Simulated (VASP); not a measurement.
Input of a VASP 6.6.1 run:

File POSCAR:

```
MoPd
1.0
    2.7599464251      0.0000000000      0.0000000000
   -1.3799732126      2.3901837172      0.0000000000
    0.0000000000      0.0000000000      4.5547104600
Mo Pd
1 1
Direct
    0.6666666667      0.3333333333      0.5000000000
    0.3333333333      0.6666666667      0.0000000000
```

Contents of INCAR.step1:

```
SYSTEM = MoPd
ALGO     = Normal         ! electronic algorithm
EDIFF    = 1E-4           ! SCF threshold, eV
ENCUT    = 520            ! plane-wave cutoff, eV
GGA      = PE             ! functional
ISMEAR   = -1             ! smearing method
LASPH    = .TRUE.         ! aspherical terms in the spheres
LCHARG   = .FALSE.        ! write CHGCAR
LREAL    = .FALSE.        ! projectors in reciprocal space
LWAVE    = .TRUE.         ! write WAVECAR
NBANDS   = 19             ! bands
NELM     = 60             ! most SCF steps
PREC     = Accurate       ! precision mode
SIGMA    = 0.05           ! smearing width, eV
```

Contents of INCAR.step2:

```
SYSTEM = MoPd
ALGO     = Normal         ! electronic algorithm
EDIFF    = 1E-6           ! SCF threshold, eV
ENCUT    = 520            ! plane-wave cutoff, eV
ISIF     = 2              ! what is computed and relaxed
ISMEAR   = -1             ! smearing method
ISTART   = 1            
LASPH    = .TRUE.         ! aspherical terms in the spheres
LCHARG   = .TRUE.         ! write CHGCAR
LELF     = .TRUE.         ! ELF
LMIXTAU  = .TRUE.       
LREAL    = .FALSE.        ! projectors in reciprocal space
LVHAR    = .TRUE.       
LWAVE    = .FALSE.        ! write WAVECAR
METAGGA  = R2SCAN         ! meta-GGA
NBANDS   = 19             ! bands
NELM     = 60             ! most SCF steps
PREC     = Accurate       ! precision mode
SIGMA    = 0.05           ! smearing width, eV
```

KPOINTS

```
k-points
0
G
  9 9 5
  0 0 0
```

Potentials or basis: VASP PAW PBE potentials, release 64 (Mo_sv, Pd).

The run is started by

```bash
$ cat potpaw_PBE.64/Mo_sv/POTCAR potpaw_PBE.64/Pd/POTCAR > POTCAR
$ cp INCAR.step1 INCAR
$ mpirun -np 1 vasp_std > vasp.out
$ cp INCAR.step2 INCAR
$ mpirun -np 1 vasp_std > vasp.out
```

(1) Estimate the pressure.

(2) What does it give for the band gap on the k mesh?

## Answers

(1) 0.9 GPa.

(2) zero (bands 12 and 13 overlap by 2.12 eV).

Caveat: the PAW data sets were made with another functional, which shifts forces and pressure a little.

Run time: the r2SCAN single point behind this (2 atoms in its input) took 28 s of wall time on one MPI rank of Intel Xeon 6975P-C (Granite Rapids). The host was shared, so the time is rough.
